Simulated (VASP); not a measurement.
# BePd (P4/mmm) in VASP: further runs

The runs below take BePd through single point, with r2SCAN.

All numbers are computed with VASP 6.6.1; they aren't measurements. Logs are shortened: lines on timing, memory, paths and dates and some standing lists are left out, and cuts for length are marked.

## 1. The cell of the first run

The structure is tetragonal, space group P4/mmm (No. 123). The conventional cell has a = 2.729 Å, b = 2.729 Å, c = 2.813 Å, α = 90.00°, β = 90.00°, γ = 90.00°. Be (site symmetry 4/mmm) has 8 Pd at 2.39 Å and 6 Be at 2.73 to 2.81 Å within 3.2 Å. Pd (site symmetry 4/mmm) has 8 Be at 2.39 Å and 6 Pd at 2.73 to 2.81 Å within 3.2 Å.

## 2. Single point, r2SCAN (strain -0.030 along x and y, +0.000 along z)

Input file POSCAR:

```
BePd
1.0
    2.7286100000      0.0000000000      0.0000000000
    0.0000000000      2.7286100000      0.0000000000
    0.0000000000      0.0000000000      2.8130000000
Be Pd
1 1
Direct
    0.0000000000      0.0000000000      0.0000000000
    0.5000000000      0.5000000000      0.5000000000
```

Input file INCAR.step1:

```
SYSTEM = BePd
ALGO = Normal
EDIFF = 1E-4
ENCUT = 520
GGA = PE
ISMEAR = 0
LASPH = .True.
LCHARG = .False.
LREAL = .False.
LWAVE = .True.
NBANDS = 13
NELM = 80
PREC = Accurate
SIGMA = 0.15
```

Input file INCAR.step2:

```
SYSTEM = BePd
ALGO = Normal
EDIFF = 1E-6
ENCUT = 520
ISIF = 2
ISMEAR = 0
ISTART = 1
LASPH = .True.
LCHARG = .False.
LMIXTAU = .True.
LREAL = .False.
LWAVE = .False.
METAGGA = R2SCAN
NBANDS = 13
NELM = 80
PREC = Accurate
SIGMA = 0.15
```

Input file KPOINTS:

```
k-points
0
Gamma
  16 16 16
  0 0 0
```

Potentials or basis: VASP PAW PBE potentials, release 64 (Be, Pd).

Run with:

```bash
$ cat potpaw_PBE.64/Be/POTCAR potpaw_PBE.64/Pd/POTCAR > POTCAR
$ cp INCAR.step1 INCAR
$ mpirun -np 1 vasp_std > vasp.out
$ cp INCAR.step2 INCAR
$ mpirun -np 1 vasp_std > vasp.out
```

OUTCAR:

```text
SYSTEM = BePd
   EDIFF = 1E-6
   ENCUT = 520
   ISIF = 2
   ISMEAR = 0
   ISTART = 1
   LASPH = .True.
   LREAL = .False.
   METAGGA = R2SCAN
   NELM = 80
   PREC = Accurate

 ion  position               nearest neighbor table
   1  0.000  0.000  0.000-   2 2.39   2 2.39   2 2.39   2 2.39   2 2.39   2 2.39   2 2.39   2 2.39

   2  0.500  0.500  0.500-   1 2.39   1 2.39   1 2.39   1 2.39   1 2.39   1 2.39   1 2.39   1 2.39

  LATTYP: Found a simple tetragonal cell.
 ALAT       =     2.7286100000
 C/A-ratio  =     1.0309278351

  Lattice vectors:

 A1 = (   2.7286100000,   0.0000000000,   0.0000000000)
 A2 = (   0.0000000000,   2.7286100000,   0.0000000000)
 A3 = (   0.0000000000,   0.0000000000,   2.8130000000)

Analysis of symmetry for initial positions (statically):
=====================================================================
 Subroutine PRICEL returns:
 Original cell was already a primitive cell.

 Routine SETGRP: Setting up the symmetry group for a
 simple tetragonal supercell.

 Subroutine GETGRP returns: Found 16 space group operations
 (whereof 16 operations were pure point group operations)
 out of a pool of 16 trial point group operations.

The static configuration has the point symmetry D_4h.

Analysis of symmetry for dynamics (positions and initial velocities):
=====================================================================
 Subroutine PRICEL returns:
 Original cell was already a primitive cell.

 Routine SETGRP: Setting up the symmetry group for a
 simple tetragonal supercell.

 Subroutine GETGRP returns: Found 16 space group operations
 (whereof 16 operations were pure point group operations)
 out of a pool of 16 trial point group operations.

The dynamic configuration has the point symmetry D_4h.

 Subroutine INISYM returns: Found 16 space group operations
 (whereof 16 operations are pure point group operations),
 and found     1 'primitive' translations

----------------------------------------------------------------------------------------

                                     Primitive cell

  volume of cell :      20.9437

  direct lattice vectors                    reciprocal lattice vectors
     2.728610000  0.000000000  0.000000000     0.366486966  0.000000000  0.000000000
     0.000000000  2.728610000  0.000000000     0.000000000  0.366486966  0.000000000
     0.000000000  0.000000000  2.813000000     0.000000000  0.000000000  0.355492357

  length of vectors
     2.728610000  2.728610000  2.813000000     0.366486966  0.366486966  0.355492357

  position of ions in fractional coordinates (direct lattice)
     0.000000000  0.000000000  0.000000000
     0.500000000  0.500000000  0.500000000

  ion indices of the primitive-cell ions
   primitive index   ion index
                 1           1
                 2           2

----------------------------------------------------------------------------------------

 KPOINTS: k-points

Automatic generation of k-mesh.
 Grid dimensions read from file:
 generate k-points for:   16   16   16

 Generating k-lattice:

  Cartesian coordinates                     Fractional coordinates (reciprocal lattice)
     0.022905435  0.000000000  0.000000000     0.062500000  0.000000000  0.000000000
     0.000000000  0.022905435  0.000000000     0.000000000  0.062500000  0.000000000
     0.000000000  0.000000000  0.022218272     0.000000000  0.000000000  0.062500000

  Length of vectors
     0.022905435  0.022905435  0.022218272

  Shift w.r.t. Gamma in fractional coordinates (k-lattice)
     0.000000000  0.000000000  0.000000000

 Subroutine IBZKPT returns following result:
 ===========================================

 Found    405 irreducible k-points:

 Following reciprocal coordinates:
            Coordinates               Weight
  0.000000  0.000000  0.000000      1.000000
  0.062500  0.000000  0.000000      4.000000
  0.125000  0.000000  0.000000      4.000000
  0.187500  0.000000  0.000000      4.000000
  0.250000  0.000000  0.000000      4.000000
  0.312500  0.000000  0.000000      4.000000
[... 16 lines left out ...]
  0.437500  0.125000  0.000000      8.000000
  0.500000  0.125000  0.000000      4.000000
 [... further k-points ...]
   k-points           NKPTS =    405   k-points in BZ     NKDIM =    405   number of bands    NBANDS=     13
   number of dos      NEDOS =    301   number of ions     NIONS =      2
   total plane-waves  NPLWV =   9600
   dimension x,y,z NGX =    20 NGY =   20 NGZ =   24
   dimension x,y,z NGXF=    40 NGYF=   40 NGZF=   48
   ions per type =               1   1
   NGX,Y,Z   is equivalent  to a cutoff of  12.19, 12.19, 14.18 a.u.
   NGXF,Y,Z  is equivalent  to a cutoff of  24.37, 24.37, 28.37 a.u.
 SYSTEM =  BePd
   PREC   = accura    normal or accurate (medium, high low for compatibility)
   ISTART =      1    job   : 0-new  1-cont  2-samecut
   ICHARG =      0    charge: 1-file 2-atom 10-const
   ISPIN  =      1    spin polarized calculation?
   LNONCOLLINEAR =      F non collinear calculations
   LSORBIT =      F    spin-orbit coupling
   LASPH  =      T    aspherical Exc in radial PAW
   ENCUT  =  520.0 eV  38.22 Ry    6.18 a.u.   5.07  5.07  5.23*2*pi/ulx,y,z
   NELM   =     80;   NELMIN=  2; NELMDL=  0     # of ELM steps
   EDIFF  = 0.1E-05   stopping-criterion for ELM
   LREAL  =      F    real-space projection
   EDIFFG = 0.1E-04   stopping-criterion for IOM
   NSW    =      0    number of steps for IOM
   IBRION =     -1    ionic relax: 0-MD 1-quasi-New 2-CG
   NFREE  =      0    steps in history (QN), initial steepest desc. (CG)
   ISIF   =      2    stress and relaxation
   ISYM   =      2    0-nonsym 1-usesym 2-fastsym
   POTIM  = 0.5000    time-step for ionic-motion
   TEBEG  =    0.0;   TEEND  =   0.0 temperature during run
   PSTRESS=    0.0 pullay stress
   NELECT =      12.0000    total number of electrons
   NUPDOWN=      -1.0000    fix difference up-down
   EMIN   =  10.00;   EMAX   =-10.00  energy-range for DOS
   EFERMI =   0.00;   METHOD = LEGACY
   ISMEAR =     0;   SIGMA  =   0.15  broadening in eV -4-tet -1-fermi 0-gaus
   EFERMI_NEDOS =   21; number of points for ismear=-14 and -15
   IALGO  =     38    algorithm
   IMIX   =      4    mixing-type and parameters
     AMIX     =   0.40;   BMIX     =  1.00
     AMIX_MAG =   1.60;   BMIX_MAG =  1.00
  volume/ion in A,a.u.               =      10.47        70.67
  Fermi-wavevector in a.u.,A,eV,Ry     =   1.359725  2.569507 25.155153  1.848852
  Thomas-Fermi vector in A             =   2.486448
   LORBIT       =      0    0 simple, 1 ext, 2 COOP (PROOUT), +10 PAW based schemes
   METAGGA = R2SCAN    functional components
   LHFCALC =     F    Hartree Fock is set to
   AEXX    =    0.0000 exact exchange contribution
   IVDW    =     0    specifies the selected vdW correction
   LEPSILON=     F    determine dielectric tensor
   LRPA    =     F    only Hartree local field effects (RPA)
 non-spin polarized calculation
 Gauss-broadening in eV      SIGMA  =   0.15
  energy-cutoff  :      520.00
  volume of cell :       20.94
 maximum number of plane-waves:       584
   NGX = 11   NGY = 11   NGZ = 11

 number of electron      12.0000006 magnetization

 Free energy of the ion-electron system (eV)
  ---------------------------------------------------
  ext. energy  EPLUGINS =         0.00000000
  ---------------------------------------------------
  free energy    TOTEN  =       -28.40717784 eV

  energy without entropy =      -28.40013141  energy(sigma->0) =      -28.40365463

 E-fermi :  10.7691     XC(G=0): -13.8171

 val. band max:       10.7642580956   @ k =   0.5000   0.3750   0.1875
 cond. band min:      10.7766021428   @ k =   0.3125   0.0625   0.4375
 fundamental gap:      0.0123440472
 Fermi energy:        10.7690814173

 k-point     1 :       0.0000    0.0000    0.0000
  band No.  band energies     occupation
      1       0.0236      2.00000
      2       4.3961      2.00000
      3       4.4854      2.00000
      4       8.1123      2.00000
      5       8.1123      2.00000
      6       8.2547      2.00000
      7      16.0762      0.00000
      8      17.0811      0.00000
      9      17.0811      0.00000
     10      25.7898      0.00000
     11      26.1759      0.00000
     12      29.8274      0.00000
     13      31.6728      0.00000

 k-point     2 :       0.0625    0.0000    0.0000
  band No.  band energies     occupation
      1       0.1090      2.00000
      2       4.4360      2.00000
      3       4.5170      2.00000
      4       8.0126      2.00000
      5       8.1191      2.00000
      6       8.1678      2.00000
      7      16.2525      0.00000
      8      16.7256      0.00000
      9      17.2412      0.00000
     10      25.6910      0.00000
     11      26.4652      0.00000
     12      29.8859      0.00000
     13      31.6785      0.00000

 k-point     3 :       0.1250    0.0000    0.0000
  band No.  band energies     occupation
      1       0.3583      2.00000
      2       4.5262      2.00000
      3       4.6328      2.00000
      4       7.7454      2.00000
      5       7.9326      2.00000
      6       8.1386      2.00000
      7      15.8341      0.00000
      8      16.7499      0.00000
      9      17.6969      0.00000
     10      25.3089      0.00000
     11      27.1523      0.00000
     12      30.1475      0.00000
     13      31.7119      0.00000
[... 305 lines left out ...]
 k-point    23 :       0.4375    0.1250    0.0000
  band No.  band energies     occupation
      1       3.1519      2.00000
      2       4.9413      2.00000
      3       5.2893      2.00000
      4       6.3017      2.00000
      5       7.1113      2.00000
      6       8.0399      2.00000
      7      11.1942      0.00006
      8      20.2001      0.00000
      9      21.4032      0.00000
     10      23.9131      0.00000
     11      25.3907      0.00000
     12      27.2161      0.00000
     13      28.8644      0.00000

 k-point    24 :       0.5000    0.1250    0.0000
  band No.  band energies     occupation
      1       3.3526      2.00000
      2       4.8328      2.00000
      3       5.3069      2.00000
      4       6.2453      2.00000
      5       7.2026      2.00000
      6       8.0497      2.00000
      7      10.9637      0.06648
      8      20.4336      0.00000
      9      21.7234      0.00000
     10      24.1021      0.00000
     11      24.7906      0.00000
     12      26.8007      0.00000
     13      28.8008      0.00000

 [... further k-points ...]
[... 5 lines left out ...]
  --------------------------------------------------------------------------------------
  -------------------------------------------------------------------------------------
  Total        1.8501319      1.8501319      1.7238425      0.0000000      0.0000000      0.0000000
  in kB      141.5339417    141.5339417    131.8728800      0.0000000      0.0000000      0.0000000
  external PRESSURE =     138.3135878 kB  Pullay stress =       0.0000000 kB

 VOLUME and BASIS-vectors are now :
 -----------------------------------------------------------------------------
  energy-cutoff  :      520.00
  volume of cell :       20.94
      direct lattice vectors                 reciprocal lattice vectors
     2.728610000  0.000000000  0.000000000     0.366486966  0.000000000  0.000000000
     0.000000000  2.728610000  0.000000000     0.000000000  0.366486966  0.000000000
     0.000000000  0.000000000  2.813000000     0.000000000  0.000000000  0.355492357

 POSITION                                       TOTAL-FORCE (eV/Angst)
 -----------------------------------------------------------------------------------
      0.00000      0.00000      0.00000         0.000000      0.000000      0.000000
      1.36431      1.36431      1.40650         0.000000      0.000000      0.000000
 -----------------------------------------------------------------------------------
    total drift:                               -0.000000      0.000000      0.000000

  FREE ENERGIE OF THE ION-ELECTRON SYSTEM (eV)
  ---------------------------------------------------
  free  energy   TOTEN  =       -28.4071778427 eV

  energy  without entropy=      -28.4001314137  energy(sigma->0) =      -28.40365463
```

It took 1.7 min on 1 thread of Intel Xeon 6975P-C (Granite Rapids), shared host; peak memory 0.23 GiB.

What came out:

```
Free energy            : -28.4072 eV
Pressure               : 13.8 GPa
Band gap on the k mesh : zero (bands 6 and 7 overlap by 6.87 eV)
```

Caveat: the cell differs from its parent crystal (strain -0.030 along x and y, +0.000 along z); the cell stands under pressure; the PAW data sets were made with another functional, which shifts forces and pressure a little.

## 3. Single point, r2SCAN (strain -0.015 along x and y, -0.030 along z)

Input file POSCAR:

```
BePd
1.0
    2.7708050000      0.0000000000      0.0000000000
    0.0000000000      2.7708050000      0.0000000000
    0.0000000000      0.0000000000      2.7286100000
Be Pd
1 1
Direct
    0.0000000000      0.0000000000      0.0000000000
    0.5000000000      0.5000000000      0.5000000000
```

Input file INCAR.step1:

```
ALGO = Normal
EDIFF = 1E-4
ENCUT = 520
GGA = PE
ISMEAR = 0
LASPH = T
LCHARG = F
LREAL = F
LWAVE = T
NBANDS = 13
NELM = 80
PREC = Accurate
SIGMA = 0.15
```

Input file INCAR.step2:

```
ALGO = Normal
EDIFF = 1E-6
ENCUT = 520
ISIF = 2
ISMEAR = 0
ISTART = 1
LASPH = T
LCHARG = F
LMIXTAU = T
LREAL = F
LWAVE = F
METAGGA = R2SCAN
NBANDS = 13
NELM = 80
PREC = Accurate
SIGMA = 0.15
```

Input file KPOINTS:

```
k-points
0
Gamma
  16 16 16
```

Potentials or basis: VASP PAW PBE potentials, release 64 (Be, Pd).

Run with:

```bash
$ cat potpaw_PBE.64/Be/POTCAR potpaw_PBE.64/Pd/POTCAR > POTCAR
$ cp INCAR.step1 INCAR
$ mpirun -np 1 vasp_std > vasp.out
$ cp INCAR.step2 INCAR
$ mpirun -np 1 vasp_std > vasp.out
```

It took 86 s on 1 thread of Intel Xeon 6975P-C (Granite Rapids), shared host; peak memory 0.23 GiB.

The run converged. Its results:

```yaml
Free_energy: -28.4080 eV
Pressure: 13.7 GPa
Band_gap_on_the_k_mesh: zero (bands 6 and 7 overlap by 6.86 eV)
```

Stress tensor (GPa, compression positive):
```
13.12  0.00  0.00
 0.00 13.12  0.00
 0.00  0.00 14.74
```

Levels at points of the mesh, in eV from the Fermi level:
| k point | band 4 | band 5 | band 6 | band 7 | band 8 | band 9 |
| --- | --- | --- | --- | --- | --- | --- |
| (0.00, 0.00, 0.00) | -2.69 | -2.61 | -2.61 | 5.78 | 5.78 | 6.29 |
| (0.50, 0.00, 0.00) | -4.45 | -4.29 | -2.45 | -0.06 | 11.37 | 11.64 |
| (0.50, 0.50, 0.00) | -3.72 | -2.27 | -2.27 | -1.48 | 6.04 | 6.68 |
| (0.00, 0.00, 0.50) | -4.48 | -4.48 | -2.51 | 0.21 | 11.44 | 11.44 |
| (0.50, 0.00, 0.50) | -3.81 | -2.20 | -2.12 | -1.39 | 6.28 | 6.85 |
| (0.50, 0.50, 0.50) | -1.39 | -1.28 | 5.38 | 6.06 | 6.06 | 6.10 |

Caveat: the cell differs from its parent crystal (strain -0.015 along x and y, -0.030 along z); the cell stands under pressure; the PAW data sets were made with another functional, which shifts forces and pressure a little.

[end of part 1 of 2]
